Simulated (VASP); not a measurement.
# MoS2: S into a neighbouring S vacancy, part 2 of 4

Aim: the barrier for one hop in MoS2: S into a neighbouring S vacancy. The start is a cell from a database of measured crystal structures.

VASP 6.6.1; PBE, no spin polarisation; plane waves and PAW (Mo, S).

So far. Step 2 (Relax the host again, on a new basis): The run ended after 18 ionic steps, 0.003 eV below its first step, once forces and stress met EDIFFG = -0.02.

The database entry behind the starting cell differs from later determinations by our own check (about 0.3 % long), so it need not match the best structure at ambient conditions.

## (3) Relax the start

System of this step: Mo8S15. The cell holds 23 atoms: 8 Mo and 15 S. Cell: a = 6.367 Å, b = 6.367 Å, c = 13.764 Å, α = 90.0°, β = 90.0°, γ = 120.0°. It derives from MoS2. Nearest the centre at fractional (0.333, 0.167, 0.250): S16 at 1.57 Å, Mo7 at 1.82 Å, Mo6 at 1.84 Å, Mo5 at 1.85 Å, S19 at 3.53 Å, S17 at 3.54 Å, S18 at 3.54 Å, S9 at 3.54 Å.

A path needs two true minima; the start is relaxed with symmetry off.

File INCAR:

```
SYSTEM = Mo8S15
PREC = Normal
ENCUT = 280
EDIFF = 1E-05
NELM = 120
ISMEAR = 0
SIGMA = 0.05
LREAL = Auto
ALGO = Fast
GGA = PE
NBANDS = 92
LASPH = .TRUE.
LORBIT = 11
LWAVE = .FALSE.
LCHARG = .FALSE.
NCORE = 3
IBRION = 2
NSW = 60
ISIF = 2
EDIFFG = -0.05
POTIM = 0.4
MAXMIX = 40
ISYM = 0
```

File POSCAR:

```
Mo8S15
1.0
    6.3673261766      0.0000000000      0.0000000000
   -3.1836630882      5.5142662230      0.0000000000
    0.0000000000      0.0000000000     13.7636027611
Mo S
8 15
Direct
    0.3359088120      0.1696466393      0.7504801607
    0.3308819126      0.6699503524      0.7506486304
    0.8327005888      0.1687743563      0.7505297630
    0.8343087571      0.6667697529      0.7507944330
    0.1640580043      0.3327424662      0.2492994286
    0.1686196992      0.8334774036      0.2495750288
    0.6637442516      0.3324005085      0.2500118315
    0.6681477441      0.8380268456      0.2514628791
    0.3213917910      0.6598152991      0.3633142427
    0.8323946549      0.1674415403      0.3638839976
    0.8379689157      0.6626334165      0.3630195046
    0.1742558671      0.3356788966      0.8645317080
    0.1620634062      0.8273558375      0.8638115497
    0.6647833079      0.3288817817      0.8625754033
    0.6647270886      0.8299067609      0.8634254085
    0.3336977838      0.1667957363      0.1356960982
    0.3368144290      0.6698988899      0.1368980218
    0.8320900781      0.1693203371      0.1357031481
    0.8341511455      0.6627793411      0.1377606141
    0.1643390680      0.3288041763      0.6359756648
    0.1673313049      0.8343227354      0.6350045693
    0.6635503103      0.3340572177      0.6357535570
    0.6687837701      0.8360880771      0.6340359286
```

File KPOINTS:

```
Automatic mesh
0
Gamma
2 2 1
0 0 0
```

The projector-augmented-wave data sets are Mo and S (PBE family, release 64).

The run is started by

```console
> mpirun -np 3 vasp_std
```

What it wrote:

```text
[banner, memory and clock lines left out]
running    3 mpi-ranks, on    1 nodes
 distrk:  each k-point on    3 cores,    1 groups
 distr:  one band on    3 cores,    1 groups

 POSCAR found type information on POSCAR MoS
 POSCAR found :  2 types and      23 ions
 LDA part: xc-table for (Slater+PW92), standard interpolation
 POSCAR, INCAR and KPOINTS ok, starting setup
 FFT: planning ... GRIDC
 FFT: planning ... GRID_SOFT
 FFT: planning ... GRID
 WAVECAR not read
 entering main loop
       N       E                     dE             d eps       ncg     rms          rms(c)
DAV:   1     0.529792972681E+03    0.52979E+03   -0.42292E+04   736   0.796E+02
DAV:   2    -0.126935634962E+03   -0.65673E+03   -0.62504E+03   952   0.205E+02
DAV:   3    -0.177699818316E+03   -0.50764E+02   -0.50066E+02   880   0.593E+01
DAV:   4    -0.179811061467E+03   -0.21112E+01   -0.20981E+01  1096   0.117E+01
DAV:   5    -0.179845571613E+03   -0.34510E-01   -0.34456E-01   936   0.169E+00    0.708E+01
RMM:   6    -0.169615122153E+03    0.10230E+02   -0.59411E+01   768   0.159E+01    0.235E+01
RMM:   7    -0.167679294514E+03    0.19358E+01   -0.10675E+01   738   0.847E+00    0.174E+01
RMM:   8    -0.167491974279E+03    0.18732E+00   -0.51605E+00   741   0.555E+00    0.337E+00
RMM:   9    -0.167524287048E+03   -0.32313E-01   -0.12752E+00   775   0.289E+00    0.214E+00
RMM:  10    -0.167446546248E+03    0.77741E-01   -0.31172E-01   798   0.128E+00    0.115E+00
RMM:  11    -0.167440353113E+03    0.61931E-02   -0.86506E-02   777   0.672E-01    0.562E-01
RMM:  12    -0.167442196516E+03   -0.18434E-02   -0.33436E-02   799   0.396E-01    0.492E-01
RMM:  13    -0.167440681027E+03    0.15155E-02   -0.10034E-02   784   0.231E-01    0.163E-01
RMM:  14    -0.167440990596E+03   -0.30957E-03   -0.36223E-03   924   0.105E-01    0.117E-01
RMM:  15    -0.167440892919E+03    0.97677E-04   -0.55053E-04   754   0.538E-02    0.645E-02
RMM:  16    -0.167440933315E+03   -0.40397E-04   -0.69407E-04   750   0.600E-02    0.376E-02
RMM:  17    -0.167440927506E+03    0.58091E-05   -0.12981E-04   752   0.312E-02    0.276E-02
RMM:  18    -0.167440929556E+03   -0.20499E-05   -0.32715E-05   525   0.131E-02
   1 F= -.16744093E+03 E0= -.16744063E+03  d E =-.167441E+03
 curvature:   0.00 expect dE= 0.000E+00 dE for cont linesearch  0.000E+00
 trial: gam= 0.00000 g(F)=  0.370E+00 g(S)=  0.000E+00 ort = 0.000E+00 (trialstep = 0.100E+01)
 search vector abs. value=  0.370E+00
 bond charge predicted
       N       E                     dE             d eps       ncg     rms          rms(c)
DAV:   1    -0.167540381133E+03   -0.99454E-01   -0.31043E+01   744   0.140E+01    0.353E+00
RMM:   2    -0.167600778389E+03   -0.60397E-01   -0.70977E-01   736   0.254E+00    0.101E+00
RMM:   3    -0.167601589831E+03   -0.81144E-03   -0.12368E-01   769   0.105E+00    0.722E-01
RMM:   4    -0.167601850375E+03   -0.26054E-03   -0.36711E-02   801   0.487E-01    0.612E-01
RMM:   5    -0.167600070463E+03    0.17799E-02   -0.10694E-02   749   0.269E-01    0.240E-01
RMM:   6    -0.167599926960E+03    0.14350E-03   -0.40547E-03   792   0.146E-01    0.116E-01
RMM:   7    -0.167599942912E+03   -0.15952E-04   -0.11125E-03   882   0.680E-02    0.909E-02
RMM:   8    -0.167599902613E+03    0.40298E-04   -0.31559E-04   790   0.407E-02    0.181E-02
RMM:   9    -0.167599913673E+03   -0.11059E-04   -0.87527E-05   716   0.209E-02    0.153E-02
RMM:  10    -0.167599913913E+03   -0.24013E-06   -0.15607E-05   461   0.956E-03
   2 F= -.16759991E+03 E0= -.16759990E+03  d E =-.158984E+00
[... from here on, the cycles between the ionic steps are left out ...]
   3 F= -.16760338E+03 E0= -.16760336E+03  d E =-.162447E+00
   4 F= -.16763074E+03 E0= -.16763073E+03  d E =-.273628E-01
   5 F= -.16763232E+03 E0= -.16763231E+03  d E =-.289399E-01
   6 F= -.16764602E+03 E0= -.16764601E+03  d E =-.137044E-01
   7 F= -.16764692E+03 E0= -.16764691E+03  d E =-.146021E-01
   8 F= -.16764951E+03 E0= -.16764950E+03  d E =-.258716E-02
   9 F= -.16764985E+03 E0= -.16764984E+03  d E =-.292916E-02
 curvature:  -1.00 expect dE=-0.134E-02 dE for cont linesearch -0.425E-05
 trial: gam= 0.42352 g(F)=  0.134E-02 g(S)=  0.000E+00 ort =-0.132E-03 (trialstep = 0.122E+01)
 search vector abs. value=  0.197E-02
 bond charge predicted
       N       E                     dE             d eps       ncg     rms          rms(c)
DAV:   1    -0.167650193604E+03   -0.35352E-03   -0.17004E-01   748   0.101E+00    0.253E-01
RMM:   2    -0.167650769734E+03   -0.57613E-03   -0.59836E-03   736   0.223E-01    0.175E-01
RMM:   3    -0.167650724317E+03    0.45417E-04   -0.12397E-03   745   0.993E-02    0.117E-01
RMM:   4    -0.167650717245E+03    0.70722E-05   -0.39384E-04   784   0.505E-02    0.702E-02
RMM:   5    -0.167650760898E+03   -0.43653E-04   -0.27062E-04   740   0.372E-02    0.676E-02
RMM:   6    -0.167650726568E+03    0.34330E-04   -0.42041E-05   602   0.197E-02    0.533E-02
RMM:   7    -0.167650711850E+03    0.14718E-04   -0.34980E-05   564   0.128E-02    0.522E-02
RMM:   8    -0.167650708340E+03    0.35099E-05   -0.10211E-05   461   0.781E-03
  10 F= -.16765071E+03 E0= -.16765070E+03  d E =-.860889E-03
 trial-energy change:   -0.000861  1 .order   -0.000833   -0.001572   -0.000094
 step:   1.2995(harm=  1.2995)  dis= 0.00438  next Energy=  -167.650684 (dE=-0.836E-03)
 reached required accuracy - stopping structural energy minimisation
```

Wall time 2.2 min (3 MPI ranks of AMD EPYC 7R43, shared host); peak memory 0.37 GiB; 6.4 min of CPU time.

OUTCAR, selected parts (step 3):

```text
 Found      4 irreducible k-points:

   k-points           NKPTS =      4   k-points in BZ     NKDIM =      4   number of bands    NBANDS=     92

   dimension x,y,z NGX =    28 NGY =   28 NGZ =   56
   dimension x,y,z NGXF=    56 NGYF=   56 NGZF=  112

   ENCUT  =  280.0 eV  20.58 Ry    4.54 a.u.   8.69  8.69 18.78*2*pi/ulx,y,z

   NELECT =     138.0000    total number of electrons

 E-fermi :   4.1993

 k-point     1 :       0.0000    0.0000    0.0000
  band No.  band energies     occupation
    ...
     65       2.9874      2.00000
     66       2.9886      2.00000
     67       3.2179      2.00000
     68       3.7805      2.00000
     69       4.0698      1.99975
     70       4.8384      0.00000
     71       4.8443      0.00000
     72       5.6988      0.00000
     73       5.6993      0.00000
     74       5.6997      0.00000
    ...

 k-point     2 :       0.5000    0.0000    0.0000
  band No.  band energies     occupation
    ...
     65       2.9517      2.00000
     66       2.9939      2.00000
     67       2.9961      2.00000
     68       3.0755      2.00000
     69       3.4380      2.00000
     70       4.3380      0.00009
     71       4.9849      0.00000
     72       5.4761      0.00000
     73       5.5864      0.00000
     74       5.6114      0.00000
    ...

  Total       -8.8231052     -8.8126494     -1.2832766     -0.0121351     -0.0485659     -0.0333144
  in kB      -29.2519675    -29.2173026     -4.2545525     -0.0402326     -0.1610145     -0.1104500
  external PRESSURE =     -20.9079409 kB  Pullay stress =       0.0000000 kB

  energy-cutoff  :      280.00
  volume of cell :      483.26
      direct lattice vectors                 reciprocal lattice vectors
     6.367326177  0.000000000  0.000000000     0.157051794  0.090673896  0.000000000
    -3.183663088  5.514266223  0.000000000     0.000000000  0.181347791  0.000000000
     0.000000000  0.000000000 13.763602761     0.000000000  0.000000000  0.072655395

 POSITION                                       TOTAL-FORCE (eV/Angst)
 -----------------------------------------------------------------------------------
      1.59125      0.91709     10.32035        -0.000123      0.007617     -0.004694
     -0.00048      3.67499     10.31893        -0.006326      0.004296      0.000628
      4.77527      0.91824     10.31955        -0.002647     -0.000230     -0.001902
      3.18200      3.67449     10.31881         0.006196      0.003882      0.004034
      0.01695      1.82410      3.43694        -0.011164     -0.009537     -0.013508
     -1.59333      4.61674      3.43709        -0.004060      0.007468     -0.002086
      3.15810      1.82440      3.43943         0.021691     -0.012304     -0.024036
      1.59079      4.59280      3.44043        -0.008237     -0.009199     -0.037634
      0.01129      3.67965      4.99672         0.001437      0.007311      0.019035
      4.77223      0.90268      4.99756        -0.001704     -0.007466      0.017475
      3.17202      3.68207      4.99914        -0.024914      0.005435      0.005899
     -0.00043      1.83729     11.88245         0.001661     -0.002274     -0.017206
     -1.59311      4.59342     11.88165         0.001970     -0.002764     -0.011712
      3.18207      1.83768     11.88285         0.009711     -0.009724     -0.022181
      1.59076      4.59465     11.88180         0.002459     -0.002592     -0.015030
      1.58759      0.91763      1.89906         0.007041     -0.006817      0.029875
     -0.03446      3.65548      1.88214         0.012307      0.000415      0.013324
      4.76923      0.95150      1.88371         0.012977      0.015652      0.007435
      3.21412      3.65453      1.88369        -0.010364      0.003770      0.006594
      0.00186      1.83668      8.75661        -0.015534     -0.002152      0.012247
     -1.59391      4.59379      8.75646         0.010520      0.000918      0.011760
      3.18275      1.83477      8.75682        -0.002767      0.010522      0.009528
      1.59090      4.59465      8.75621        -0.000131     -0.002227      0.012153
 -----------------------------------------------------------------------------------
    total drift:                                0.005901      0.011127      0.020407

  FREE ENERGIE OF THE ION-ELECTRON SYSTEM (eV)
  ---------------------------------------------------
  free  energy   TOTEN  =      -167.6507083403 eV

  energy  without entropy=     -167.6506906740  energy(sigma->0) =     -167.65069951

 total charge
# of ion       s       p       d       tot
------------------------------------------
    1        0.416   0.595   4.451   5.462
    2        0.416   0.595   4.450   5.460
    3        0.416   0.595   4.450   5.460
    4        0.416   0.595   4.450   5.461
    5        0.406   0.537   4.373   5.316
    6        0.406   0.536   4.373   5.316
    7        0.406   0.536   4.373   5.315
    8        0.417   0.591   4.433   5.441
    9        1.362   2.337   0.000   3.699
   10        1.362   2.337   0.000   3.699
   11        1.362   2.337   0.000   3.699
   12        1.365   2.340   0.000   3.705
   13        1.365   2.340   0.000   3.705
   14        1.365   2.340   0.000   3.705
   15        1.365   2.340   0.000   3.705
   16        1.363   2.349   0.000   3.713
   17        1.367   2.325   0.000   3.693
   18        1.367   2.325   0.000   3.693
   19        1.367   2.326   0.000   3.693
   20        1.365   2.340   0.000   3.705
   21        1.365   2.340   0.000   3.705
   22        1.365   2.340   0.000   3.705
   23        1.365   2.339   0.000   3.705
--------------------------------------------------
tot         23.774  39.635  35.353  98.761

[... 1 part as in an earlier step ...]

[... 5 further parts left out ...]
```

CONTCAR:

```
Mo8S15
   1.00000000000000
     6.3673261765999998    0.0000000000000000    0.0000000000000000
    -3.1836630881999999    5.5142662229999999    0.0000000000000000
     0.0000000000000000    0.0000000000000000   13.7636027610999996
  Mo              S
     8    15
Direct
     0.3330647978475254    0.1663119512826340    0.7498290195612290
     0.3331502060977771    0.6664515977468330    0.7497262795117133
     0.8332249740192074    0.1665211778881597    0.7497709702799960
     0.8329189438961022    0.6663600804870837    0.7497170320216078
     0.1680605780800213    0.3307973384031942    0.2497120027423483
     0.1683820216387947    0.8372350692585201    0.2497230925855607
     0.6614113729505791    0.3308513272258504    0.2498931756056425
     0.6662844912252582    0.8328947611365469    0.2499658412700693
     0.3354210480652121    0.6672966936795988    0.3630384354695430
     0.8313358043313079    0.1636983962560191    0.3630997760096148
     0.8320388235418811    0.6677343881907812    0.3632145191182829
     0.1665260631980726    0.3331879638854693    0.8633240632957661
     0.1663033105428745    0.8330067965052849    0.8632660167526776
     0.6663794116321807    0.3332595681765388    0.8633528049317921
     0.6664470207714104    0.8332295557987071    0.8632766864715641
     0.3325400591344271    0.1664110729634326    0.1379772961467715
     0.3260446627460781    0.6629134391935593    0.1367478372954831
     0.8352926909967049    0.1725532819094288    0.1368615409979121
     0.8361543965195227    0.6627406055687816    0.1368600270186239
     0.1668303121368895    0.3330775141599340    0.6362151191880026
     0.1662106319300465    0.8330743604346195    0.6362042034229444
     0.6662215002997330    0.3327309517858839    0.6362301237485407
     0.6664695691984068    0.8332304763631361    0.6361857079543241
```

The steps of the relaxation:

```
step  energy less that of the first step (eV)  largest force (eV/Å)
   1                                   0.0000                1.1467
   2                                  -0.1590                0.4464
   3                                  -0.1624                0.4274
   4                                  -0.1898                0.3186
   5                                  -0.1914                0.4022
   6                                  -0.2051                0.1629
   7                                  -0.2060                0.1122
   8                                  -0.2086                0.0762
   9                                  -0.2089                0.0779
  10                                  -0.2098                0.0396
```

The atoms that moved most (Å):

```
atom      dx      dy      dz  length
  S9   0.066   0.041  -0.004   0.078
 S11  -0.054   0.028   0.003   0.061
 S17  -0.046  -0.039  -0.002   0.060
 S12  -0.041  -0.014  -0.017   0.047
 Mo8   0.004  -0.028  -0.021   0.035
 Mo2   0.026  -0.019  -0.013   0.034
 S23  -0.006  -0.016   0.030   0.034
 Mo5   0.032  -0.011   0.006   0.034
```

Final coordinates:

```xyz
23
Lattice="6.3673 0.0000 0.0000 -3.1837 5.5143 0.0000 0.0000 0.0000 13.7636" Properties=species:S:1:pos:R:3 pbc="T T T"
Mo    1.5913    0.9171   10.3203
Mo   -0.0005    3.6750   10.3189
Mo    4.7753    0.9182   10.3195
Mo    3.1820    3.6745   10.3188
Mo    0.0169    1.8241    3.4369
Mo   -1.5933    4.6167    3.4371
Mo    3.1581    1.8244    3.4394
Mo    1.5908    4.5928    3.4404
S     0.0113    3.6797    4.9967
S     4.7722    0.9027    4.9976
S     3.1720    3.6821    4.9991
S    -0.0004    1.8373   11.8824
S    -1.5931    4.5934   11.8817
S     3.1821    1.8377   11.8828
S     1.5908    4.5946   11.8818
S     1.5876    0.9176    1.8991
S    -0.0345    3.6555    1.8821
S     4.7692    0.9515    1.8837
S     3.2141    3.6545    1.8837
S     0.0019    1.8367    8.7566
S    -1.5939    4.5938    8.7565
S     3.1827    1.8348    8.7568
S     1.5909    4.5947    8.7562
```

A gap read on the k-mesh alone can miss the band edges.

This step gave:

```
electronic cycles              : 86
electrons                      : 138
free energy (TOTEN)            : -167.6507 eV
Fermi energy                   : 4.199 eV
gap on the k-mesh              : 0.2671 eV
least direct gap on the k-mesh : 0.7686 eV
```

The run ended after 10 ionic steps, 0.210 eV below its first step, once the forces on the free atoms met EDIFFG = -0.05.

(Part 2 of 4 ends here.)

[Lines on the potential files, build, host, timing and source positions are cut from VASP's logs without a mark.]

[Logs are printed without paths, hosts, clocks, repeated set-up lines and the standing remarks that a program may print on its own settings, such as how far it seeks lower states.]

[Hosts, paths, dates, database ids (printed as entryN), source tags and the programs' standing remarks are cut or masked in the printed files.]

[Runs that stopped without an error message from VASP are left out.]
